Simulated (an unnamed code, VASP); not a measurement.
# EuTiO3: VASP beside the unnamed code, part 3 of 3

One calculation is typed for both programs; each brings its own data sets and cutoff. How far apart do they land? The cell is taken from a series of VASP runs on this material, whose earlier steps may have relaxed, scaled or displaced it; both programs get it as it stands.

VASP 6.6.1 and the unnamed code.

So far: Set-up; the unnamed code: zone-centre phonons, PBEsol with D3(BJ), DFT+U; VASP: zone-centre phonons, PBEsol with D3(BJ), DFT+U; Side by side.

**5. VASP: relaxation of cell and atoms, r2SCAN, DFT+U**

Level of this step: r2SCAN, DFT+U (Eu f 6 eV, Ti d 4 eV), spin-polarised from a ferromagnetic start; plane waves and PAW (Eu, Ti_sv, O) (VASP).

The relaxed volume is the usual yardstick between codes: its relative difference is about their pressure difference at one cell divided by the bulk modulus. The cell compared in this pair holds 61.06 Å³, against 59.01 Å³ for the pair before.

INCAR

```
SYSTEM = EuTiO3
PREC = Accurate
ENCUT = 520
EDIFF = 1E-07
NELM = 150
ISMEAR = 0
SIGMA = 0.03
LREAL = .FALSE.
ALGO = Normal
METAGGA = R2SCAN
LASPH = .TRUE.
NBANDS = 37
ISPIN = 2
MAGMOM = 7 1 0 0 0
LDAU = .TRUE.
LDAUTYPE = 2
LDAUL = 3 2 -1
LDAUU = 6 4 0
LDAUJ = 0 0 0
LDAUPRINT = 1
LMAXMIX = 6
AMIX = 0.2
BMIX = 1E-04
AMIX_MAG = 0.8
BMIX_MAG = 1E-04
LORBIT = 11
LWAVE = .FALSE.
LCHARG = .FALSE.
KPAR = 8
IBRION = 2
NSW = 50
ISIF = 3
EDIFFG = -0.002
```

POSCAR

```
EuTiO3
1.0
    3.9377774019      0.0000000000      0.0000000000
    0.0000000000      3.9377774019      0.0000000000
    0.0000000000      0.0000000000      3.9377774019
Eu Ti O
1 1 3
Direct
    0.0000000000      0.0000000000      0.0000000000
    0.5000000000      0.5000000000      0.5000000000
    0.5000000000      0.0000000000      0.5000000000
    0.0000000000      0.5000000000      0.5000000000
    0.5000000000      0.5000000000      0.0000000000
```

KPOINTS

```
Automatic mesh
0
Gamma
6 6 6
0 0 0
```

PAW data sets: Eu, Ti_sv and O (PBE family, release 64).

The run is started by

```sh
mpirun -np 8 vasp_std
```

Numbers of over 12 decimals in the logs are rounded to 6 here.

Output:

```text
[banner, memory and clock lines left out]
running    8 mpi-ranks, on    1 nodes
[...]
[... a notice as in an earlier step ...]

 [... a notice as in an earlier step ...]

 LDA part: xc-table for (None), standard interpolation
 POSCAR, INCAR and KPOINTS ok, starting setup
[...]
entering main loop
       N       E                     dE             d eps       ncg     rms          rms(c)
DAV:   1     0.445207747132E+03    0.44521E+03   -0.20844E+04  4504   0.514E+03
DAV:   2    -0.240475958859E+02   -0.46926E+03   -0.40751E+03  4311   0.770E+02
DAV:   3    -0.933997524853E+02   -0.69352E+02   -0.68000E+02  4872   0.200E+02
DAV:   4    -0.100198316014E+03   -0.67986E+01   -0.67485E+01  5738   0.467E+01
[...]
DAV:  20    -0.845621127433E+02   -0.65579E-06   -0.10842E-06  4515   0.953E-03    0.983E-03
DAV:  21    -0.845621129485E+02   -0.20523E-06   -0.36864E-07  3951   0.564E-03    0.409E-03
DAV:  22    -0.845621130275E+02   -0.78927E-07   -0.46586E-08  2370   0.381E-03
   1 F= -.84562113E+02 E0= -.84562113E+02  d E =-.845621E+02  mag=     7.0000
[...]
reached required accuracy - stopping structural energy minimisation
```

From OUTCAR (step 5):

```text
  Total        0.0097610      0.0097610      0.0097610     -0.0000000     -0.0000000     -0.0000000
  in kB        0.2561257      0.2561257      0.2561257     -0.0000000     -0.0000000     -0.0000000
  external PRESSURE =       0.2561257 kB  Pullay stress =       0.0000000 kB

 POSITION                                       TOTAL-FORCE (eV/Angst)
 -----------------------------------------------------------------------------------
      0.00000      0.00000      0.00000         0.000000      0.000000      0.000000
      1.96889      1.96889      1.96889         0.000000      0.000000      0.000000
      1.96889      0.00000      1.96889         0.000000      0.000000      0.000000
      0.00000      1.96889      1.96889         0.000000      0.000000      0.000000
      1.96889      1.96889      0.00000         0.000000      0.000000      0.000000
 -----------------------------------------------------------------------------------
    total drift:                                0.000000      0.000000     -0.000000

  FREE ENERGIE OF THE ION-ELECTRON SYSTEM (eV)
  ---------------------------------------------------
  free  energy   TOTEN  =       -84.5621130275 eV

  energy  without entropy=      -84.5621130275  energy(sigma->0) =      -84.56211303

 reached required accuracy - stopping structural energy minimisation

 magnetization (x)
# of ion       s       p       d       f       tot
--------------------------------------------------
    1       -0.030  -0.202   0.029   6.840   6.637
    2        0.000   0.001   0.027   0.000   0.028
    3       -0.001  -0.022   0.000   0.000  -0.023
    4       -0.001  -0.022   0.000   0.000  -0.023
    5       -0.001  -0.022   0.000   0.000  -0.023
--------------------------------------------------
tot         -0.032  -0.268   0.056   6.840   6.597

[... 1 part as in an earlier step ...]

[... 2 further parts left out ...]
[key lines of the parts left out:]
E-fermi :   5.5359
```

**6. The unnamed code: relaxation of cell and atoms, r2SCAN, DFT+U**

The same cell, functional, mesh and smearing now go to the unnamed code, which takes its cutoff from its data sets.

The cell is taken from a series of VASP runs on this material, whose earlier steps may have relaxed, scaled or displaced it; both programs get it as it stands.

input.yaml

```yaml
crystal:
  lattice:
    - [3.9377774019, 0.0, 0.0]
    - [0.0, 3.9377774019, 0.0]
    - [0.0, 0.0, 3.9377774019]
  atoms:
    - { symbol: Eu, position: [0.0, 0.0, 0.0], spin: 7.0 }
    - { symbol: Ti, position: [0.5, 0.5, 0.5], spin: 1.0 }
    - { symbol: O, position: [0.5, 0.0, 0.5] }
    - { symbol: O, position: [0.0, 0.5, 0.5] }
    - { symbol: O, position: [0.5, 0.5, 0.0] }
hamiltonian:
  xc: r2scan
  pseudopotentials: { kind: paw }
  hubbard:
    sites:
      - { species: Eu, l: f, u_eff: 6.0 }
      - { species: Ti, l: d, u_eff: 4.0 }
magnetization:
  spin_polarized: true
kpoints:
  mp_grid: { grid: [6, 6, 6] }
scf:
  occupations: { method: gaussian, width: 0.03 }
relax:
  f_tol: 0.01
  max_steps: 60
  cell: { stress_tol: 0.05 }
output:
  forces: true
  stress: true
```

The run is started by

```sh
dft run input.yaml --threads 4 --pin off --max-ram 9216MiB --backend cpu --events-out ev --progress --plain --runs-dir out
```

Output:

```text
[...]
Crystal: 5 atoms, lattice volume = 61.060 Å³
Basis set: ecut = 500 eV, 1551 PW (Γ), exchange–correlation on 120×120×120 points (64 copies of the dense FFT grid, shifted against one another)
Bands: 33, of which v1, the nominal top of the filled ones, is band 24 counted from 1 (23 counted from 0)
Symmetry: 48 space group operations
[...]
cell:  # Å, volume = 60.2038 Å³
    - [3.919296, 0, 0]
    - [0, 3.919296, 0.0]
    - [0, 0.0, 3.919296]
  atoms:
    - { symbol: Eu, position: [0, 0, 0] }
    - { symbol: Ti, position: [0.500000, 0.500000, 0.500000] }
    - { symbol: O, position: [0.500000, 0, 0.500000] }
    - { symbol: O, position: [0, 0.500000, 0.500000] }
    - { symbol: O, position: [0.500000, 0.500000, 0] }
[key lines of the parts left out:]
SCF converged after 8 iterations
Magnetization: 7.0000 μB (27.0000 up, 20.0000 down)
Free energy (F): -12996.122954 eV
Fermi energy:    13.195514 eV
P = ⅓ Tr σ = -0.0391 GPa (-0.391 kbar)
```

Run time: 20 s. Hardware: 4 threads of Arm Neoverse V1, shared host; peak memory 0.65 GiB; 74 s of CPU time.

**7. Comparison**

What differs besides the data sets and the points named for the pairs above, as far as they apply: VASP keeps PBE cores, the unnamed code makes them for the functional; both relaxations stop at a tolerance, which leaves soft axes loose, and VASP keeps its plane-wave basis; the cutoff is 500 eV in the unnamed code and 520 eV in VASP; the unnamed code adds a Pulay correction to the stress that steers its cell, VASP none; site moments are counted in spheres of each program's own size. Total energies have different zeros and are not compared.

Both answers:

```
                                         quantity  unnamed  VASP  difference
                                      volume (Å³)   60.20  61.06     -1.40 %
edge a after relaxation, in the typed setting (Å)   3.919  3.938     -0.47 %
                                total moment (μB)    7.00   7.00        0.00
                               moment on Eu1 (μB)    6.87   6.64       +0.23
```

The walks stopped with -0.04 GPa left in the unnamed code and 0.03 GPa in VASP; each walk ends within a tolerance, so the volume difference is uncertain by about these residues over the bulk modulus, most in soft cells.

**8. Summary of results**

```yaml
r_m_s_difference_of_the_optical_zone_centre_modes_each_program_s_sorted_by_frequency_zone_centre_phonons_pbesol_with_d3_bj_dft_u: 37 cm⁻¹
difference_in_optical_mode_1_to_3_zone_centre_phonons_pbesol_with_d3_bj_dft_u: -17.4 %
difference_in_volume_relaxation_of_cell_and_atoms_r2scan_dft_u: -1.4 %
```

What this shows: The difference in volume is -1.4 % (relaxation of cell and atoms, r2SCAN, DFT+U). Among the rows given in per cent, the largest difference of the zone-centre phonons, PBEsol with D3(BJ), DFT+U pair is in optical mode 1 to 3, -17.4 %. How closely two codes agree says nothing of how well the functional describes the real material.

[Lines on the potential files, build, host, timing and source positions are cut from VASP's logs without a mark.]

[Logs are printed without paths, hosts, clocks, repeated set-up lines and the standing remarks that a program may print on its own settings, such as how far it seeks lower states.]

[Hosts, paths, dates, database ids (printed as entryN), source tags and the programs' standing remarks are cut or masked in the printed files.]
